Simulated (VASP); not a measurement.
A run of VASP 6.6.1:

File INCAR:

```
SYSTEM = TePd
PREC = Accurate ; ENCUT = 520
EDIFF = 1E-7 ; ISMEAR = 1
SIGMA = 0.1 ; LREAL = .False.
LASPH = .True. ; NELM = 80
ALGO = Fast ; ISIF = 2
LWAVE = .False. ; LCHARG = .False.
MAGMOM = 0 0 0 0 0 0 0 0 0 0 0 0 ; LORBIT = 11
LSORBIT = .True. ; GGA_COMPAT = .False.
LMAXMIX = 4 ; GGA = PS
NBANDS = 46 ; KPAR = 4
```

KPOINTS

```
Automatic mesh
0
Gamma
  12 12 7
  0 0 0
```

POSCAR

```
TePd                                    
1.0
    4.1588737903     -0.0000000000      0.0000000000
   -2.0794368951      3.6016903535      0.0000000000
    0.0000000000     -0.0000000000      5.6116685359
  Te              Pd            
     2     2
Direct
     0.3333333332999970    0.6666666667000030    0.2500000000000000
     0.6666666667000030    0.3333333332999970    0.7500000000000000
     0.0000000000000000    0.0000000000000000    0.0000000000000000
     0.0000000000000000    0.0000000000000000    0.5000000000000000
```

KPOINTS_OPT

```
explicit points
258
Reciprocal
 0.0000000000  0.0000000000  0.0000000000 1
 0.0263157895  0.0000000000  0.0000000000 1
 0.0526315789  0.0000000000  0.0000000000 1
 0.0789473684  0.0000000000  0.0000000000 1
 0.1052631579  0.0000000000  0.0000000000 1
 0.1315789474  0.0000000000  0.0000000000 1
[... 250 lines left out ...]
 0.5000000000  0.0000000000  0.0315948800 1
 0.5000000000  0.0000000000 -0.0315948800 1
```

Potentials or basis: VASP PAW PBE potentials, release 64 (Te, Pd).

Run with:

```console
$ cat potpaw_PBE.64/Te/POTCAR potpaw_PBE.64/Pd/POTCAR > POTCAR
$ mpirun -np 4 vasp_ncl > vasp.out
```

Hardware: 4 MPI ranks on Intel(R) Xeon(R) Platinum 8559C (Emerald Rapids), on a shared host.

Problem. Estimate the wall time of this run.

Solution. Wall time 5.7 min on 4 MPI ranks on Intel(R) Xeon(R) Platinum 8559C (Emerald Rapids) (shared host), peak memory 0.87 GiB a rank. Counts: scf iterations 58, k points 76.
